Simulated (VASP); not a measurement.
# SrPt5 (P6/mmm) in VASP: further runs

Runs on SrPt5. Level: PBEsol. Tasks: single point.

Program: VASP 6.6.1. These are calculated values, not measurements. Logs are shortened: lines on timing, memory, paths and dates and some standing lists are left out, and cuts for length are marked.

**1. The cell of the first run**

Symmetry: P6/mmm, No. 191, hexagonal system. Conventional cell: a = 5.270 Å, b = 5.270 Å, c = 4.295 Å, α = 90.00°, β = 90.00°, γ = 120.00°. Within 4.0 Å of Sr (site symmetry 6/mmm) lie 18 Pt at 3.04 to 3.40 Å. Within 3.5 Å of Pt (site symmetry mmm) lie 8 Pt at 2.63 to 2.64 Å and 4 Sr at 3.40 Å. Within 3.5 Å of Pt (site symmetry -6m2) lie 9 Pt at 2.63 to 3.04 Å and 3 Sr at 3.04 Å.

**2. Single point, PBEsol (volume scaled by 0.94, then relaxed in part)**

File INCAR:

```
PREC = Accurate
ENCUT = 520
EDIFF = 1E-6
ISMEAR = 0
SIGMA = 0.1
LREAL = F
LASPH = T
NELM = 60
ALGO = Fast
ISIF = 2
LWAVE = F
LCHARG = F
GGA = PS
NBANDS = 39
```

File KPOINTS:

```
regular mesh
0
Gamma
  12 12 8
```

File POSCAR:

```
SrPt5
1.0
    5.2701457421      0.0000000000      0.0000000000
   -2.6350728711      4.5640800943      0.0000000000
    0.0000000000      0.0000000000      4.2948311143
Sr Pt
1 5
Direct
    0.0000000000      0.0000000000      0.0000000000
    0.5000000000      0.0000000000      0.5000000000
    0.5000000000      0.5000000000      0.5000000000
    0.0000000000      0.5000000000      0.5000000000
    0.3333333333      0.6666666667      0.0000000000
    0.6666666667      0.3333333333      0.0000000000
```

Potentials or basis: VASP PAW PBE potentials, release 64 (Sr_sv, Pt).

Started as:

```console
$ cat potpaw_PBE.64/Sr_sv/POTCAR potpaw_PBE.64/Pt/POTCAR > POTCAR
$ mpirun -np 1 vasp_std > vasp.out
```

OUTCAR:

```text
PREC = Accurate
   ENCUT = 520
   EDIFF = 1E-6
   ISMEAR = 0
   LREAL = F
   LASPH = T
   NELM = 60
   ISIF = 2
   GGA = PS

 ion  position               nearest neighbor table
   1  0.000  0.000  0.000-   5 3.04   6 3.04   6 3.04   5 3.04   6 3.04   5 3.04   3 3.40   3 3.40
                             3 3.40   3 3.40   2 3.40   2 3.40   2 3.40   2 3.40   4 3.40   4 3.40
   2  0.500  0.000  0.500-   5 2.63   6 2.63   5 2.63   6 2.63   4 2.64   4 2.64   3 2.64   3 2.64
                             1 3.40   1 3.40   1 3.40   1 3.40
   3  0.500  0.500  0.500-   5 2.63   6 2.63   5 2.63   6 2.63   4 2.64   4 2.64   2 2.64   2 2.64
                             1 3.40   1 3.40   1 3.40   1 3.40
   4  0.000  0.500  0.500-   5 2.63   6 2.63   5 2.63   6 2.63   2 2.64   2 2.64   3 2.64   3 2.64
                             1 3.40   1 3.40   1 3.40   1 3.40
   5  0.333  0.667  0.000-   4 2.63   4 2.63   2 2.63   2 2.63   3 2.63   3 2.63   6 3.04   6 3.04
                             1 3.04   1 3.04   1 3.04   6 3.04
   6  0.667  0.333  0.000-   4 2.63   4 2.63   2 2.63   2 2.63   3 2.63   3 2.63   5 3.04   5 3.04
                             1 3.04   1 3.04   1 3.04   5 3.04

  LATTYP: Found a hexagonal cell.
 ALAT       =     5.2701457421
 C/A-ratio  =     0.8149359286

  Lattice vectors:

 A1 = (   5.2701457421,   0.0000000000,   0.0000000000)
 A2 = (  -2.6350728711,   4.5640800943,   0.0000000000)
 A3 = (   0.0000000000,   0.0000000000,   4.2948311143)

Analysis of symmetry for initial positions (statically):
=====================================================================
 Subroutine PRICEL returns:
 Original cell was already a primitive cell.

 Routine SETGRP: Setting up the symmetry group for a
 hexagonal supercell.

 Subroutine GETGRP returns: Found 24 space group operations
 (whereof 24 operations were pure point group operations)
 out of a pool of 24 trial point group operations.

The static configuration has the point symmetry D_6h.

Analysis of symmetry for dynamics (positions and initial velocities):
=====================================================================
 Subroutine PRICEL returns:
 Original cell was already a primitive cell.

 Routine SETGRP: Setting up the symmetry group for a
 hexagonal supercell.

 Subroutine GETGRP returns: Found 24 space group operations
 (whereof 24 operations were pure point group operations)
 out of a pool of 24 trial point group operations.

The dynamic configuration has the point symmetry D_6h.

 Subroutine INISYM returns: Found 24 space group operations
 (whereof 24 operations are pure point group operations),
 and found     1 'primitive' translations

[... 108 lines left out ...]
   ISIF   =      2    stress and relaxation
   ISYM   =      2    0-nonsym 1-usesym 2-fastsym
   POTIM  = 0.5000    time-step for ionic-motion
   TEBEG  =    0.0;   TEEND  =   0.0 temperature during run
   PSTRESS=    0.0 pullay stress
   NELECT =      60.0000    total number of electrons
   NUPDOWN=      -1.0000    fix difference up-down
   EMIN   =  10.00;   EMAX   =-10.00  energy-range for DOS
   EFERMI =   0.00;   METHOD = LEGACY
   ISMEAR =     0;   SIGMA  =   0.10  broadening in eV -4-tet -1-fermi 0-gaus
   EFERMI_NEDOS =   21; number of points for ismear=-14 and -15
   IALGO  =     68    algorithm
   IMIX   =      4    mixing-type and parameters
     AMIX     =   0.40;   BMIX     =  1.00
     AMIX_MAG =   1.60;   BMIX_MAG =  1.00
  volume/ion in A,a.u.               =      17.22       116.19
  Fermi-wavevector in a.u.,A,eV,Ry     =   1.365897  2.581171 25.384041  1.865674
  Thomas-Fermi vector in A             =   2.492085
   LORBIT       =      0    0 simple, 1 ext, 2 COOP (PROOUT), +10 PAW based schemes
   GGA     = PS    functional components
   LHFCALC =     F    Hartree Fock is set to
   AEXX    =    0.0000 exact exchange contribution
   IVDW    =     0    specifies the selected vdW correction
   LEPSILON=     F    determine dielectric tensor
   LRPA    =     F    only Hartree local field effects (RPA)
 non-spin polarized calculation
 RMM-DIIS sequential band-by-band and
 Gauss-broadening in eV      SIGMA  =   0.10
  energy-cutoff  :      520.00
  volume of cell :      103.31
 maximum number of plane-waves:      2812
 NGX is ok and might be reduce to    40
   NGX = 19   NGY = 19   NGZ = 15

 number of electron      59.9999999 magnetization

 Free energy of the ion-electron system (eV)
  ---------------------------------------------------
  ext. energy  EPLUGINS =         0.00000000
  ---------------------------------------------------
  free energy    TOTEN  =       -39.42069362 eV

  energy without entropy =      -39.40142029  energy(sigma->0) =      -39.41105696

 E-fermi :   8.8219     XC(G=0): -12.5363

 val. band max:        8.8182534384   @ k =   0.1667   0.0833   0.5000
 cond. band min:       8.8230970171   @ k =   0.0833   0.0833   0.1250
 fundamental gap:      0.0048435787
 Fermi energy:         8.8219452574

 k-point     1 :       0.0000    0.0000    0.0000
  band No.  band energies     occupation
      1     -25.0391      2.00000
      2      -7.2869      2.00000
      3      -7.2869      2.00000
      4      -7.1695      2.00000
      5      -1.0479      2.00000
      6       1.6926      2.00000
[... 997 lines left out ...]
     38      15.2153      0.00000
     39      15.9843      0.00000

 [... further k-points ...]

------------------------ aborting loop because EDIFF is reached ----------------------------------------

  FORCE on cell =-STRESS in cart. coord.  units (eV):
  Direction    XX          YY          ZZ          XY          YZ          ZX
  --------------------------------------------------------------------------------------
  -------------------------------------------------------------------------------------
  Total        8.4192673      8.4192673      8.2240219     -0.0000000     -0.0000000      0.0000000
  in kB      130.5758630    130.5758630    127.5477697     -0.0000000     -0.0000000      0.0000000
  external PRESSURE =     129.5664986 kB  Pullay stress =       0.0000000 kB

 VOLUME and BASIS-vectors are now :
 -----------------------------------------------------------------------------
  energy-cutoff  :      520.00
  volume of cell :      103.31
      direct lattice vectors                 reciprocal lattice vectors
     5.270145742  0.000000000  0.000000000     0.189748073  0.109551101  0.000000000
    -2.635072871  4.564080094  0.000000000     0.000000000  0.219102202  0.000000000
     0.000000000  0.000000000  4.294831114     0.000000000  0.000000000  0.232838026

 POSITION                                       TOTAL-FORCE (eV/Angst)
 -----------------------------------------------------------------------------------
      0.00000      0.00000      0.00000        -0.000000      0.000000      0.000000
      2.63507      0.00000      2.14742         0.000000      0.000000      0.000000
      1.31754      2.28204      2.14742        -0.000000      0.000000      0.000000
     -1.31754      2.28204      2.14742        -0.000000      0.000000      0.000000
     -0.00000      3.04272      0.00000         0.000000     -0.000000      0.000000
      2.63507      1.52136      0.00000        -0.000000      0.000000     -0.000000
 -----------------------------------------------------------------------------------
    total drift:                               -0.000000     -0.000000     -0.000000

  FREE ENERGIE OF THE ION-ELECTRON SYSTEM (eV)
  ---------------------------------------------------
  free  energy   TOTEN  =       -39.4206936210 eV

  energy  without entropy=      -39.4014202941  energy(sigma->0) =      -39.41105696
```

stdout:

```text
POSCAR found type information on POSCAR SrPt
 POSCAR found :  2 types and       6 ions
 scaLAPACK will be used
 -----------------------------------------------------------------------------
|                                                                             |
|                                                                             |
[... 35 lines left out ...]
WARNING in EDDRMM: call to ZHEGV failed, returncode =   6  3     30
WARNING in EDDRMM: call to ZHEGV failed, returncode =   6  3     12
WARNING in EDDRMM: call to ZHEGV failed, returncode =   6  3      7
WARNING in EDDRMM: call to ZHEGV failed, returncode =   8  4     14
WARNING in EDDRMM: call to ZHEGV failed, returncode =   6  3     24
WARNING in EDDRMM: call to ZHEGV failed, returncode =   6  3      9
WARNING in EDDRMM: call to ZHEGV failed, returncode =   6  3     11
WARNING in EDDRMM: call to ZHEGV failed, returncode =   6  3     23
```

Run time: 7.9 min. Hardware: 1 thread of Oxide Virtual Turin-like, shared host; peak memory 0.41 GiB.

Results:

```
Free energy            : -39.4207 eV
Pressure               : 13.0 GPa
Band gap on the k mesh : zero (band 30 reaches 9.77 eV, above the bottom of band 31 at 8.37 eV)
```

Levels at points of the mesh, in eV from the Fermi level:
```csv
k point,band 27,band 28,band 29,band 30,band 31,band 32,band 33,band 34
"(0.00, 0.00, 0.00)",-0.98,0.83,0.83,0.95,1.06,1.34,3.08,3.08
"(0.50, 0.00, 0.00)",-1.45,-1.37,-1.37,-0.91,0.83,0.95,2.82,3.72
"(0.00, 0.00, 0.50)",-0.51,-0.41,0.70,0.85,0.85,0.95,1.15,1.15
"(0.50, 0.00, 0.50)",-1.29,-0.74,-0.64,-0.37,-0.05,0.83,1.16,3.19
```

Caveat: the cell differs from its parent crystal (volume scaled by 0.94, then relaxed in part); the PAW data sets were made with another functional, which shifts forces and pressure a little; spin-orbit coupling is left out, which moves the levels of the heavy elements.

**3. Single point, PBEsol (volume scaled by 0.97, then relaxed in part)**

File INCAR:

```
SYSTEM = SrPt5
PREC = Accurate
ENCUT = 520
EDIFF = 1E-6
ISMEAR = 0
SIGMA = 0.1
LREAL = .False.
LASPH = .True.
NELM = 100
ALGO = Fast
ISIF = 2
LWAVE = .False.
LCHARG = .False.
GGA = PS
NBANDS = 39
```

File KPOINTS:

```
regular mesh
0
Gamma
  12 12 8
  0 0 0
```

Edit POSCAR of step 2 so:

```diff
@@ -2,5 +2,5 @@
 1.0
-    5.2701457421      0.0000000000      0.0000000000
-   -2.6350728711      4.5640800943      0.0000000000
-    0.0000000000      0.0000000000      4.2948311143
+    5.3360076263      0.0000000000      0.0000000000
+   -2.6680038132      4.6211181592      0.0000000000
+    0.0000000000      0.0000000000      4.3231702539
 Sr Pt
```

Potentials or basis: VASP PAW PBE potentials, release 64 (Sr_sv, Pt).

Started as:

```console
$ cat potpaw_PBE.64/Sr_sv/POTCAR potpaw_PBE.64/Pt/POTCAR > POTCAR
$ mpirun -np 1 vasp_std > vasp.out
```

Run time: 6.8 min. Hardware: 1 thread of Oxide Virtual Turin-like, shared host; peak memory 0.41 GiB.

The run converged. Its results:

```
Free energy            : -39.6138 eV
Pressure               : 5.8 GPa
Band gap on the k mesh : zero (band 30 reaches 9.21 eV, above the bottom of band 31 at 7.92 eV)
```

Stress tensor (GPa, compression positive):
```
5.87 0.00 0.00
0.00 5.87 0.00
0.00 0.00 5.60
```

Levels at points of the mesh, in eV from the Fermi level:
```
           k point  band 26  band 27  band 28  band 29  band 30  band 31  band 32  band 33  band 34  band 35
(0.00, 0.00, 0.00)    -0.92    -0.92     0.81     0.81     0.85     0.98     1.41     3.04     3.04     3.07
(0.50, 0.00, 0.00)    -1.60    -1.40    -1.30    -1.28    -0.89     0.81     0.97     2.66     3.71     4.49
(0.00, 0.00, 0.50)    -0.48    -0.48    -0.42     0.71     0.80     0.80     0.85     1.21     1.21     2.21
(0.50, 0.00, 0.50)    -1.26    -1.24    -0.70    -0.61    -0.35    -0.04     0.76     1.13     3.11     3.28
```

Caveat: the cell differs from its parent crystal (volume scaled by 0.97, then relaxed in part); the PAW data sets were made with another functional, which shifts forces and pressure a little; spin-orbit coupling is left out, which moves the levels of the heavy elements.

**4. Single point, PBEsol**

This run uses another cell than the first one, of 18.32 Å³/atom, 1.064 times its volume.

File INCAR:

```
  PREC = Accurate
  ENCUT = 520
  EDIFF = 1E-6
  ISMEAR = 0
  SIGMA = 0.1
  LREAL = F
  LASPH = T
  NELM = 60
  ALGO = Fast
  ISIF = 2
  LWAVE = F
  LCHARG = T
  GGA = PS
  LELF = T
  LVHAR = T
  NBANDS = 39
```

File KPOINTS:

```
Automatic mesh
0
Gamma
  12 12 8
```

Edit POSCAR of step 3 so:

```diff
@@ -2,5 +2,5 @@
 1.0
-    5.3360076263      0.0000000000      0.0000000000
-   -2.6680038132      4.6211181592      0.0000000000
-    0.0000000000      0.0000000000      4.3231702539
+    5.4018961334      0.0000000000      0.0000000000
+   -2.7009480667      4.6781792802      0.0000000000
+    0.0000000000      0.0000000000      4.3488159639
 Sr Pt
```

Started as:

```console
$ cat potpaw_PBE.64/Sr_sv/POTCAR potpaw_PBE.64/Pt/POTCAR > POTCAR
$ mpirun -np 1 vasp_std > vasp.out
```

Run time: 6.6 min. Hardware: 1 thread of Oxide Virtual Turin-like, shared host; peak memory 0.42 GiB.

It converged, with:

```yaml
Free_energy: -39.6723 eV
Pressure: -0.2 GPa
Band_gap_on_the_k_mesh: zero (band 30 reaches 8.71 eV, above the bottom of band 31 at 7.51 eV)
```

Stress tensor (GPa, compression positive):
```
-0.09  0.00  0.00
 0.00 -0.09  0.00
 0.00  0.00 -0.31
```

Levels at points of the mesh, in eV from the Fermi level:
```csv
k point,band 27,band 28,band 29,band 30,band 31,band 32,band 33,band 34
"(0.00, 0.00, 0.00)",-0.86,0.76,0.79,0.79,0.90,1.49,2.97,2.97
"(0.50, 0.00, 0.00)",-1.35,-1.24,-1.20,-0.86,0.78,0.97,2.51,3.71
"(0.00, 0.00, 0.50)",-0.46,-0.43,0.73,0.74,0.74,0.76,1.27,1.27
"(0.50, 0.00, 0.50)",-1.18,-0.66,-0.58,-0.33,-0.03,0.70,1.10,3.04
```

Caveat: the PAW data sets were made with another functional, which shifts forces and pressure a little; spin-orbit coupling is left out, which moves the levels of the heavy elements.

**5. The runs side by side**

| cell | gap on the mesh (eV) | pressure (GPa) |
| --- | --- | --- |
| a = 5.270, b = 5.270, c = 4.295 Å, angles 90.0, 90.0, 120.0°, 6 atoms | none | 13.0 |
| a = 5.336, b = 5.336, c = 4.323 Å, angles 90.0, 90.0, 120.0°, 6 atoms | none | 5.8 |
| a = 5.402, b = 5.402, c = 4.349 Å, angles 90.0, 90.0, 120.0°, 6 atoms | none | -0.2 |

Alike in all rows: task single point; level PBEsol; potentials or basis VASP PAW PBE potentials, release 64 (Sr_sv, Pt); no spin polarisation; k mesh 12 × 12 × 8; cutoff (eV) 520; smearing gaussian 0.1 eV.

Caveats: the PAW data sets were made with another functional, which shifts forces and pressure a little; spin-orbit coupling is left out, which moves the levels of the heavy elements.

Absolute energies hang on the potentials; compare differences alone.
